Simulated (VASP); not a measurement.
# ZrOs (P4mm) in VASP: a series of runs

The runs below take ZrOs through single point, with PBEsol.

Everything below comes from runs of VASP 6.6.1. Logs are shortened: lines on timing, memory, paths and dates and some standing lists are left out, and cuts for length are marked.

### 1 The cell of the first run

Symmetry: P4mm, No. 99, tetragonal system. The conventional cell has a = 3.263 Å, b = 3.263 Å, c = 3.263 Å, α = 90.00°, β = 90.00°, γ = 90.00°. Within 3.6 Å of Zr (site symmetry 4mm) lie 8 Os at 2.72 to 2.95 Å and 6 Zr at 3.26 Å. Os (site symmetry 4mm) has 8 Zr at 2.72 to 2.95 Å and 6 Os at 3.26 Å within 3.6 Å.

### 2 Single point, PBEsol (all Zr atoms moved -0.200 Å, as atom 1 along Cartesian [0 1 0])

Contents of INCAR:

```
  PREC = Accurate
  ENCUT = 520
  EDIFF = 1E-6
  ISMEAR = 0
  SIGMA = 0.15
  LREAL = False
  LASPH = True
  NELM = 80
  ALGO = Fast
  ISIF = 2
  LWAVE = False
  LCHARG = False
  GGA = PS
  NBANDS = 17
```

Contents of KPOINTS:

```
regular mesh
0
Gamma
  14 14 14
```

Contents of POSCAR:

```
ZrOs
1.0
    3.2630000000      0.0000000000      0.0000000000
    0.0000000000      3.2630000000      0.0000000000
    0.0000000000      0.0000000000      3.2630000000
Zr Os
1 1
Direct
    0.5000000000      0.4387067116      0.5000000000
    0.0000000000      0.0000000000      0.0000000000
```

Potentials or basis: VASP PAW PBE potentials, release 64 (Zr_sv, Os).

Started as:

```console
$ cat potpaw_PBE.64/Zr_sv/POTCAR potpaw_PBE.64/Os/POTCAR > POTCAR
$ mpirun -np 1 vasp_std > vasp.out
```

OUTCAR:

```text
PREC = Accurate
   ENCUT = 520
   EDIFF = 1E-6
   ISMEAR = 0
   LREAL = False
   LASPH = True
   NELM = 80
   ISIF = 2
   GGA = PS

 ion  position               nearest neighbor table
   1  0.500  0.439  0.500-   2 2.72   2 2.72   2 2.72   2 2.72   2 2.95   2 2.95   2 2.95   2 2.95

   2  0.000  0.000  0.000-   1 2.72   1 2.72   1 2.72   1 2.72   1 2.95   1 2.95   1 2.95   1 2.95

  LATTYP: Found a simple cubic cell.
 ALAT       =     3.2630000000

  Lattice vectors:

 A1 = (   3.2630000000,   0.0000000000,   0.0000000000)
 A2 = (   0.0000000000,   3.2630000000,   0.0000000000)
 A3 = (   0.0000000000,   0.0000000000,   3.2630000000)

Analysis of symmetry for initial positions (statically):
=====================================================================
 Subroutine PRICEL returns:
 Original cell was already a primitive cell.

 Routine SETGRP: Setting up the symmetry group for a
 simple cubic supercell.

 Subroutine GETGRP returns: Found  8 space group operations
 (whereof  8 operations were pure point group operations)
 out of a pool of 48 trial point group operations.

The static configuration has the point symmetry C_4v.

Analysis of symmetry for dynamics (positions and initial velocities):
=====================================================================
 Subroutine PRICEL returns:
 Original cell was already a primitive cell.

 Routine SETGRP: Setting up the symmetry group for a
 simple cubic supercell.

 Subroutine GETGRP returns: Found  8 space group operations
 (whereof  8 operations were pure point group operations)
 out of a pool of 48 trial point group operations.

The dynamic configuration has the point symmetry C_4v.

 Subroutine INISYM returns: Found  8 space group operations
 (whereof  8 operations are pure point group operations),
 and found     1 'primitive' translations

----------------------------------------------------------------------------------------

                                     Primitive cell

  volume of cell :      34.7417

  direct lattice vectors                    reciprocal lattice vectors
     3.263000000  0.000000000  0.000000000     0.306466442  0.000000000  0.000000000
     0.000000000  3.263000000  0.000000000     0.000000000  0.306466442  0.000000000
     0.000000000  0.000000000  3.263000000     0.000000000  0.000000000  0.306466442

  length of vectors
     3.263000000  3.263000000  3.263000000     0.306466442  0.306466442  0.306466442

  position of ions in fractional coordinates (direct lattice)
     0.500000000  0.438706712  0.500000000
     0.000000000  0.000000000  0.000000000

  ion indices of the primitive-cell ions
   primitive index   ion index
                 1           1
                 2           2

----------------------------------------------------------------------------------------

 KPOINTS: regular mesh

Automatic generation of k-mesh.
 Grid dimensions read from file:
 generate k-points for:   14   14   14

 Generating k-lattice:

  Cartesian coordinates                     Fractional coordinates (reciprocal lattice)
     0.021890460  0.000000000  0.000000000     0.071428571  0.000000000  0.000000000
     0.000000000  0.021890460  0.000000000     0.000000000  0.071428571  0.000000000
     0.000000000  0.000000000  0.021890460     0.000000000  0.000000000  0.071428571

  Length of vectors
     0.021890460  0.021890460  0.021890460

  Shift w.r.t. Gamma in fractional coordinates (k-lattice)
     0.000000000  0.000000000  0.000000000

 Subroutine IBZKPT returns following result:
 ===========================================

 Found    288 irreducible k-points:

 Following reciprocal coordinates:
            Coordinates               Weight
  0.000000  0.000000  0.000000      1.000000
  0.071429  0.000000  0.000000      4.000000
  0.000000  0.071429  0.000000      2.000000
  0.142857  0.000000  0.000000      4.000000
  0.000000  0.142857  0.000000      2.000000
  0.214286  0.000000  0.000000      4.000000
[... 16 lines left out ...]
  0.071429  0.000000  0.214286      8.000000
  0.285714  0.071429  0.000000      8.000000
 [... further k-points ...]
   k-points           NKPTS =    288   k-points in BZ     NKDIM =    288   number of bands    NBANDS=     17
   number of dos      NEDOS =    301   number of ions     NIONS =      2
   total plane-waves  NPLWV =  13824
   dimension x,y,z NGX =    24 NGY =   24 NGZ =   24
   dimension x,y,z NGXF=    48 NGYF=   48 NGZF=   48
   ions per type =               1   1
   NGX,Y,Z   is equivalent  to a cutoff of  12.23, 12.23, 12.23 a.u.
   NGXF,Y,Z  is equivalent  to a cutoff of  24.46, 24.46, 24.46 a.u.
 SYSTEM =  unknown system
   PREC   = accura    normal or accurate (medium, high low for compatibility)
   ISTART =      0    job   : 0-new  1-cont  2-samecut
   ICHARG =      2    charge: 1-file 2-atom 10-const
   ISPIN  =      1    spin polarized calculation?
   LNONCOLLINEAR =      F non collinear calculations
   LSORBIT =      F    spin-orbit coupling
   LASPH  =      T    aspherical Exc in radial PAW
   ENCUT  =  520.0 eV  38.22 Ry    6.18 a.u.   6.07  6.07  6.07*2*pi/ulx,y,z
   NELM   =     80;   NELMIN=  2; NELMDL= -5     # of ELM steps
   EDIFF  = 0.1E-05   stopping-criterion for ELM
   LREAL  =      F    real-space projection
   EDIFFG = 0.1E-04   stopping-criterion for IOM
   NSW    =      0    number of steps for IOM
   IBRION =     -1    ionic relax: 0-MD 1-quasi-New 2-CG
   NFREE  =      0    steps in history (QN), initial steepest desc. (CG)
   ISIF   =      2    stress and relaxation
   ISYM   =      2    0-nonsym 1-usesym 2-fastsym
   POTIM  = 0.5000    time-step for ionic-motion
   TEBEG  =    0.0;   TEEND  =   0.0 temperature during run
   PSTRESS=    0.0 pullay stress
   NELECT =      20.0000    total number of electrons
   NUPDOWN=      -1.0000    fix difference up-down
   EMIN   =  10.00;   EMAX   =-10.00  energy-range for DOS
   EFERMI =   0.00;   METHOD = LEGACY
   ISMEAR =     0;   SIGMA  =   0.15  broadening in eV -4-tet -1-fermi 0-gaus
   EFERMI_NEDOS =   21; number of points for ismear=-14 and -15
   IALGO  =     68    algorithm
   IMIX   =      4    mixing-type and parameters
     AMIX     =   0.40;   BMIX     =  1.00
     AMIX_MAG =   1.60;   BMIX_MAG =  1.00
  volume/ion in A,a.u.               =      17.37       117.22
  Fermi-wavevector in a.u.,A,eV,Ry     =   1.361866  2.573554 25.234445  1.854679
  Thomas-Fermi vector in A             =   2.488405
   LORBIT       =      0    0 simple, 1 ext, 2 COOP (PROOUT), +10 PAW based schemes
   GGA     = PS    functional components
   LHFCALC =     F    Hartree Fock is set to
   AEXX    =    0.0000 exact exchange contribution
   IVDW    =     0    specifies the selected vdW correction
   LEPSILON=     F    determine dielectric tensor
   LRPA    =     F    only Hartree local field effects (RPA)
 non-spin polarized calculation
 RMM-DIIS sequential band-by-band and
 Gauss-broadening in eV      SIGMA  =   0.15
  energy-cutoff  :      520.00
  volume of cell :       34.74
 maximum number of plane-waves:       968
   NGX = 13   NGY = 13   NGZ = 13

 number of electron      20.0000000 magnetization

 Free energy of the ion-electron system (eV)
  ---------------------------------------------------
  ext. energy  EPLUGINS =         0.00000000
  ---------------------------------------------------
  free energy    TOTEN  =       -22.27061513 eV

  energy without entropy =      -22.26641020  energy(sigma->0) =      -22.26851266

 E-fermi :   9.7472     XC(G=0): -12.7496

 val. band max:        9.7338943574   @ k =   0.0714   0.5000   0.3571
 cond. band min:       9.7613344528   @ k =   0.0000   0.3571   0.0714
 fundamental gap:      0.0274400954
 Fermi energy:         9.7471541370

 k-point     1 :       0.0000    0.0000    0.0000
  band No.  band energies     occupation
      1     -38.9361      2.00000
      2     -16.8451      2.00000
      3     -16.8300      2.00000
      4     -16.8300      2.00000
      5       1.7102      2.00000
      6       4.3855      2.00000
[... 9 lines left out ...]
     16      17.7914      0.00000
     17      17.7972      0.00000

 k-point     2 :       0.0714    0.0000    0.0000
  band No.  band energies     occupation
      1     -38.9338      2.00000
      2     -16.8575      2.00000
      3     -16.8437      2.00000
      4     -16.8292      2.00000
      5       1.8231      2.00000
      6       4.4658      2.00000
[... 9 lines left out ...]
     16      17.4232      0.00000
     17      18.4181      0.00000

 k-point     3 :       0.0000    0.0714    0.0000
  band No.  band energies     occupation
      1     -38.9338      2.00000
      2     -16.8723      2.00000
      3     -16.8290      2.00000
      4     -16.8290      2.00000
      5       1.8222      2.00000
      6       4.4350      2.00000
[... 9 lines left out ...]
     16      17.9621      0.00000
     17      18.3401      0.00000

 k-point     4 :       0.1429    0.0000    0.0000
  band No.  band energies     occupation
      1     -38.9273      2.00000
      2     -16.9337      2.00000
      3     -16.8401      2.00000
      4     -16.8270      2.00000
      5       2.1526      2.00000
      6       4.6668      2.00000
[... 9 lines left out ...]
     16      16.5499      0.00000
     17      19.6460      0.00000
[... 343 lines left out ...]
      1     -38.9160      2.00000
      2     -17.0523      2.00000
      3     -16.8469      2.00000
      4     -16.8205      2.00000
      5       2.7543      2.00000
      6       4.8816      2.00000
[... 9 lines left out ...]
     16      16.3882      0.00000
     17      20.5931      0.00000

 k-point    23 :       0.0714    0.0000    0.2143
  band No.  band energies     occupation
      1     -38.9158      2.00000
      2     -17.0395      2.00000
      3     -16.8485      2.00000
      4     -16.8329      2.00000
      5       2.7601      2.00000
      6       4.9924      2.00000
[... 9 lines left out ...]
     16      15.9891      0.00000
     17      20.9317      0.00000

 k-point    24 :       0.2857    0.0714    0.0000
  band No.  band energies     occupation
      1     -38.9054      2.00000
      2     -17.1557      2.00000
      3     -16.8525      2.00000
      4     -16.8181      2.00000
      5       3.4033      2.00000
      6       5.2511      2.00000
[... 9 lines left out ...]
     16      15.2748      0.00000
     17      21.6016      0.00000

 [... further k-points ...]
[... 5 lines left out ...]
  --------------------------------------------------------------------------------------
  -------------------------------------------------------------------------------------
  Total        0.0189673     -0.2725987      0.0189673      0.0000000      0.0000000      0.0000000
  in kB        0.8747108    -12.5713843      0.8747108      0.0000000      0.0000000      0.0000000
  external PRESSURE =      -3.6073209 kB  Pullay stress =       0.0000000 kB

 VOLUME and BASIS-vectors are now :
 -----------------------------------------------------------------------------
  energy-cutoff  :      520.00
  volume of cell :       34.74
      direct lattice vectors                 reciprocal lattice vectors
     3.263000000  0.000000000  0.000000000     0.306466442  0.000000000  0.000000000
     0.000000000  3.263000000  0.000000000     0.000000000  0.306466442  0.000000000
     0.000000000  0.000000000  3.263000000     0.000000000  0.000000000  0.306466442

 POSITION                                       TOTAL-FORCE (eV/Angst)
 -----------------------------------------------------------------------------------
      1.63150      1.43150      1.63150         0.000000      1.482819     -0.000000
      0.00000      0.00000      0.00000        -0.000000     -1.482819      0.000000
 -----------------------------------------------------------------------------------
    total drift:                                0.000000     -0.003239      0.000000

  FREE ENERGIE OF THE ION-ELECTRON SYSTEM (eV)
  ---------------------------------------------------
  free  energy   TOTEN  =       -22.2706151293 eV

  energy  without entropy=      -22.2664101987  energy(sigma->0) =      -22.26851266
```

It took 54 s on 1 thread of Intel Xeon 6975P-C (Granite Rapids), shared host; peak memory 0.28 GiB.

What came out:

* Free energy: -22.2706 eV
* Pressure: -0.4 GPa
* Largest force: 1.483 eV/Å
* Band gap on the k mesh: zero (bands 10 and 11 overlap by 1.32 eV)

Forces on the atoms (eV/Å):
```
Zr   0.000  1.483  0.000
Os   0.000 -1.483  0.000
```

Stress tensor (GPa, compression positive):
```
 0.09  0.00  0.00
 0.00 -1.26  0.00
 0.00  0.00  0.09
```

Caveat: the cell differs from its parent crystal (all Zr atoms moved -0.200 Å, as atom 1 along Cartesian [0 1 0]); the PAW data sets were made with another functional, which shifts forces and pressure a little; spin-orbit coupling is left out, which moves the levels of the heavy elements.

### 3 Single point, PBEsol (all Zr atoms moved +0.150 Å, as atom 1 along Cartesian [0 1 0])

Contents of INCAR:

```
  PREC = Accurate
  ENCUT = 520
  EDIFF = 1E-6
  ISMEAR = 0
  SIGMA = 0.15
  LREAL = F
  LASPH = T
  NELM = 80
  ALGO = Fast
  ISIF = 2
  LWAVE = F
  LCHARG = F
  GGA = PS
  NBANDS = 17
```

KPOINTS is that of step 2.

Edit POSCAR of step 2 so:

```diff
@@ -8,3 +8,3 @@
 Direct
-    0.5000000000      0.4387067116      0.5000000000
+    0.5000000000      0.5459699663      0.5000000000
     0.0000000000      0.0000000000      0.0000000000
```

Potentials or basis: VASP PAW PBE potentials, release 64 (Zr_sv, Os).

Started as:

```console
$ cat potpaw_PBE.64/Zr_sv/POTCAR potpaw_PBE.64/Os/POTCAR > POTCAR
$ mpirun -np 1 vasp_std > vasp.out
```

It took 53 s on 1 thread of Intel Xeon 6975P-C (Granite Rapids), shared host; peak memory 0.28 GiB.

Results (log left out):

| Property | Result |
| --- | --- |
| Free energy | -22.3355 eV |
| Pressure | -1.6 GPa |
| Largest force | 1.107 eV/Å |
| Band gap on the k mesh | zero (bands 10 and 11 overlap by 1.37 eV) |

Forces on the atoms (eV/Å):
```
Zr   0.000 -1.107  0.000
Os   0.000  1.107  0.000
```

Stress tensor (GPa, compression positive):
```
-1.33  0.00  0.00
 0.00 -2.07  0.00
 0.00  0.00 -1.33
```

Levels at points of the mesh, in eV from the Fermi level:
| k point | band 8 | band 9 | band 10 | band 11 | band 12 | band 13 |
| --- | --- | --- | --- | --- | --- | --- |
| (0.00, 0.00, 0.00) | -1.70 | -1.56 | -1.56 | 1.87 | 2.18 | 5.05 |
| (0.50, 0.00, 0.00) | -2.18 | -1.76 | -0.90 | -0.57 | 0.88 | 1.19 |
| (0.00, 0.50, 0.00) | -1.69 | -1.69 | -0.95 | -0.85 | 0.93 | 0.97 |
| (0.50, 0.50, 0.00) | -3.35 | 0.41 | 0.51 | 1.08 | 1.30 | 2.97 |
| (0.50, 0.00, 0.50) | -3.26 | 0.45 | 0.46 | 1.19 | 1.19 | 2.66 |
| (0.50, 0.50, 0.50) | -2.17 | -2.10 | -2.10 | 0.55 | 0.56 | 3.82 |

Caveat: the cell differs from its parent crystal (all Zr atoms moved +0.150 Å, as atom 1 along Cartesian [0 1 0]); the PAW data sets were made with another functional, which shifts forces and pressure a little; spin-orbit coupling is left out, which moves the levels of the heavy elements.

(Part 1 of 2 ends here.)
